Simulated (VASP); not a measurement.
# ThGe (Fm-3m) in VASP: further runs, part 2 of 2

VASP 6.6.1. The steps go on from the part before.

### Step 4. Single point, PBEsol

This run uses another cell than the first one, of 27.18 Å³/atom.

Input file INCAR:

```
SYSTEM = ThGe
  PREC = Accurate
  ENCUT = 520
  EDIFF = 1E-7
  ISMEAR = 0
  SIGMA = 0.1
  LREAL = .False.
  LASPH = .True.
  NELM = 100
  ALGO = Normal
  ISIF = 2
  LWAVE = .False.
  LCHARG = .False.
  GGA = PS
  NBANDS = 20
```

Input file KPOINTS:

```
Automatic mesh
0
Gamma
  12 12 12
  0 0 0
```

Input file POSCAR:

```
ThGe
1.0
    0.0000000000      3.0065623140      3.0065623140
    3.0065623140      0.0000000000      3.0065623140
    3.0065623140      3.0065623140      0.0000000000
Th Ge
1 1
Direct
    0.5000000000      0.5000000000      0.5000000000
    0.0000000000      0.0000000000      0.0000000000
```

Potentials or basis: VASP PAW PBE potentials, release 64 (Th, Ge_d).

On the command line:

```
$ cat potpaw_PBE.64/Th/POTCAR potpaw_PBE.64/Ge_d/POTCAR > POTCAR
$ mpirun -np 1 vasp_std > vasp.out
```

OUTCAR:

```text
SYSTEM = ThGe
   PREC = Accurate
   ENCUT = 520
   EDIFF = 1E-7
   ISMEAR = 0
   LREAL = .False.
   LASPH = .True.
   NELM = 100
   ISIF = 2
   GGA = PS

 ion  position               nearest neighbor table
   1  0.500  0.500  0.500-   2 3.01   2 3.01   2 3.01   2 3.01   2 3.01   2 3.01
   2  0.000  0.000  0.000-   1 3.01   1 3.01   1 3.01   1 3.01   1 3.01   1 3.01

  LATTYP: Found a face centered cubic cell.
 ALAT       =     6.0131246280

  Lattice vectors:

 A1 = (   0.0000000000,   3.0065623140,   3.0065623140)
 A2 = (   3.0065623140,   0.0000000000,   3.0065623140)
 A3 = (   3.0065623140,   3.0065623140,   0.0000000000)

Analysis of symmetry for initial positions (statically):
=====================================================================
 Subroutine PRICEL returns:
 Original cell was already a primitive cell.

 Routine SETGRP: Setting up the symmetry group for a
 face centered cubic supercell.

 Subroutine GETGRP returns: Found 48 space group operations
 (whereof 48 operations were pure point group operations)
 out of a pool of 48 trial point group operations.

The static configuration has the point symmetry O_h .

Analysis of symmetry for dynamics (positions and initial velocities):
[... 158 lines left out ...]

 E-fermi :   6.0544     XC(G=0): -10.7545

 val. band max:        6.0388401947   @ k =   0.5000   0.4167   0.0000
 cond. band min:       6.0556157144   @ k =   0.0833   0.0833   0.0000
 fundamental gap:      0.0167755197
 Fermi energy:         6.0543510157

 k-point     1 :       0.0000    0.0000    0.0000
  band No.  band energies     occupation
      1     -33.3669      2.00000
      2     -17.1841      2.00000
      3     -17.1841      2.00000
      4     -17.1518      2.00000
      5     -17.1518      2.00000
      6     -17.1518      2.00000
[... 541 lines left out ...]
     19       8.8934      0.00000
     20       8.9949      0.00000

 [... further k-points ...]

------------------------ aborting loop because EDIFF is reached ----------------------------------------

  FORCE on cell =-STRESS in cart. coord.  units (eV):
  Direction    XX          YY          ZZ          XY          YZ          ZX
  --------------------------------------------------------------------------------------
  -------------------------------------------------------------------------------------
  Total        0.0081337      0.0081337      0.0081337      0.0000000      0.0000000     -0.0000000
  in kB        0.2397492      0.2397492      0.2397492      0.0000000      0.0000000     -0.0000000
  external PRESSURE =       0.2397492 kB  Pullay stress =       0.0000000 kB

 VOLUME and BASIS-vectors are now :
 -----------------------------------------------------------------------------
  energy-cutoff  :      520.00
  volume of cell :       54.36
      direct lattice vectors                 reciprocal lattice vectors
     0.000000000  3.006562314  3.006562314    -0.166302889  0.166302889  0.166302889
     3.006562314  0.000000000  3.006562314     0.166302889 -0.166302889  0.166302889
     3.006562314  3.006562314  0.000000000     0.166302889  0.166302889 -0.166302889

 POSITION                                       TOTAL-FORCE (eV/Angst)
 -----------------------------------------------------------------------------------
      3.00656      3.00656      3.00656        -0.000000     -0.000000     -0.000000
      0.00000      0.00000      0.00000         0.000000      0.000000      0.000000
 -----------------------------------------------------------------------------------
    total drift:                                0.000000     -0.000000     -0.000000

  FREE ENERGIE OF THE ION-ELECTRON SYSTEM (eV)
  ---------------------------------------------------
  free  energy   TOTEN  =       -14.5870543009 eV

  energy  without entropy=      -14.5829737790  energy(sigma->0) =      -14.58501404
```

OSZICAR:

```text
N       E                     dE             d eps       ncg     rms          rms(c)
DAV:   1     0.243669295336E+03    0.24367E+03   -0.12200E+04  3120   0.247E+03
DAV:   2     0.236985790759E+02   -0.21997E+03   -0.21044E+03  3140   0.565E+02
DAV:   3    -0.131284772456E+02   -0.36827E+02   -0.35739E+02  3296   0.150E+02
DAV:   4    -0.159882184356E+02   -0.28597E+01   -0.28554E+01  5420   0.387E+01
DAV:   5    -0.160295236839E+02   -0.41305E-01   -0.41269E-01  3936   0.386E+00    0.330E+01
DAV:   6    -0.147298374659E+02    0.12997E+01   -0.33288E+00  4260   0.866E+00    0.211E+01
DAV:   7    -0.146402154855E+02    0.89622E-01   -0.26967E+00  4616   0.923E+00    0.106E+01
DAV:   8    -0.146056126410E+02    0.34603E-01   -0.21922E-01  4232   0.305E+00    0.489E+00
DAV:   9    -0.145891882705E+02    0.16424E-01   -0.48679E-02  4224   0.173E+00    0.165E+00
DAV:  10    -0.145871593743E+02    0.20289E-02   -0.23774E-02  4812   0.748E-01    0.322E-01
DAV:  11    -0.145870503248E+02    0.10905E-03   -0.14070E-03  3700   0.244E-01    0.158E-01
DAV:  12    -0.145870532886E+02   -0.29638E-05   -0.10180E-04  5044   0.549E-02    0.125E-01
DAV:  13    -0.145870547730E+02   -0.14843E-05   -0.14148E-06  3732   0.974E-03    0.250E-02
DAV:  14    -0.145870543288E+02    0.44420E-06   -0.67265E-07  4284   0.680E-03    0.175E-02
DAV:  15    -0.145870543009E+02    0.27903E-07   -0.37705E-07  4780   0.453E-03
   1 F= -.14587054E+02 E0= -.14585014E+02  d E =-.408052E-02
```

It took 72 s on 1 thread of AMD EPYC 7R43 (Zen 3), shared host; peak memory 0.21 GiB.

What came out:

```yaml
Free_energy: -14.5871 eV
Pressure: 0.0 GPa
Band_gap_on_the_k_mesh: zero (bands 13 and 14 overlap by 0.33 eV)
```

Levels at points of the mesh, in eV from the Fermi level:
| k point | band 10 | band 11 | band 12 | band 13 | band 14 | band 15 | band 16 | band 17 |
| --- | --- | --- | --- | --- | --- | --- | --- | --- |
| (0.00, 0.00, 0.00) | -8.93 | 0.16 | 0.16 | 0.16 | 0.88 | 0.88 | 0.88 | 1.68 |
| (0.50, 0.00, 0.00) | -6.48 | -3.87 | -1.76 | -1.76 | 1.57 | 2.06 | 2.06 | 2.69 |
| (0.50, 0.50, 0.00) | -8.07 | -1.15 | -0.56 | 0.15 | 0.15 | 2.27 | 2.43 | 2.54 |

Caveat: the PAW data sets were made with another functional, which shifts forces and pressure a little; spin-orbit coupling is left out, which moves the levels of the heavy elements.

### Step 5. Relaxation of cell and atoms, PBEsol

This run uses another cell than the first one, of 27.18 Å³/atom.

Input file INCAR:

```
ALGO = Normal
EDIFF = 1E-6
EDIFFG = -0.005
ENCUT = 600
GGA = PS
IBRION = 2
ISIF = 3
ISMEAR = 0
LASPH = T
LCHARG = F
LREAL = F
LWAVE = F
NELM = 100
NSW = 100
PREC = Accurate
SIGMA = 0.1
```

Input file KPOINTS:

```
k-points
0
Gamma
  12 12 12
```

POSCAR is that of step 4.

On the command line:

```
$ cat potpaw_PBE.64/Th/POTCAR potpaw_PBE.64/Ge_d/POTCAR > POTCAR
$ mpirun -np 1 vasp_std > vasp.out
```

It took 1.9 min on 1 thread of AMD EPYC 7R43 (Zen 3), shared host; peak memory 0.25 GiB.

It converged, with:

- Free energy: -14.5871 eV
- Pressure after relaxing: 0.0 GPa
- Band gap on the k mesh: zero (bands 13 and 14 overlap by 0.33 eV)

Final structure:
```
CELL_PARAMETERS angstrom
0.00000 3.00656 3.00656
3.00656 0.00000 3.00656
3.00656 3.00656 0.00000
ATOMIC_POSITIONS crystal
Th 0.50000 0.50000 0.50000
Ge 0.00000 0.00000 0.00000
```

Levels at points of the mesh, in eV from the Fermi level:
| k point | band 10 | band 11 | band 12 | band 13 | band 14 | band 15 | band 16 | band 17 |
| --- | --- | --- | --- | --- | --- | --- | --- | --- |
| (0.00, 0.00, 0.00) | -8.93 | 0.16 | 0.16 | 0.16 | 0.88 | 0.88 | 0.88 | 1.68 |
| (0.50, 0.00, 0.00) | -6.48 | -3.87 | -1.76 | -1.76 | 1.57 | 2.06 | 2.06 | 2.69 |
| (0.50, 0.50, 0.00) | -8.07 | -1.15 | -0.56 | 0.15 | 0.15 | 2.27 | 2.43 | 2.54 |

Caveat: the relaxation stopped at its first step, so nothing moved; the PAW data sets were made with another functional, which shifts forces and pressure a little; spin-orbit coupling is left out, which moves the levels of the heavy elements.

### Step 6. Summary

| task | cell | k mesh | cutoff (eV) | smearing | gap on the mesh (eV) | pressure (GPa) |
| --- | --- | --- | --- | --- | --- | --- |
| single point | a = 4.386 Å, angles 60.0°, 2 atoms | 6 × 6 × 6 | 520 | gaussian 0.1 eV | none | -7.1 |
| single point | a = 4.252 Å, angles 60.0°, 2 atoms | 14 × 14 × 14 | 520 | gaussian 0.15 eV | none | 0.0 |
| single point | a = 4.252 Å, angles 60.0°, 2 atoms | 12 × 12 × 12 | 520 | gaussian 0.1 eV | none | 0.0 |
| relaxation of cell and atoms | relaxed from a = 4.252 Å, angles 60.0°, 2 atoms | 12 × 12 × 12 | 600 | gaussian 0.1 eV | none | 0.0 |

Alike in all rows: level PBEsol; potentials or basis VASP PAW PBE potentials, release 64 (Th, Ge_d); no spin polarisation.

Caveats: the PAW data sets were made with another functional, which shifts forces and pressure a little; spin-orbit coupling is left out, which moves the levels of the heavy elements; the cell stands under tension (at least some runs); the relaxation stopped at its first step, so nothing moved (at least some runs).

Total energies depend on the potentials used, so only differences within one code and one set of settings carry meaning.
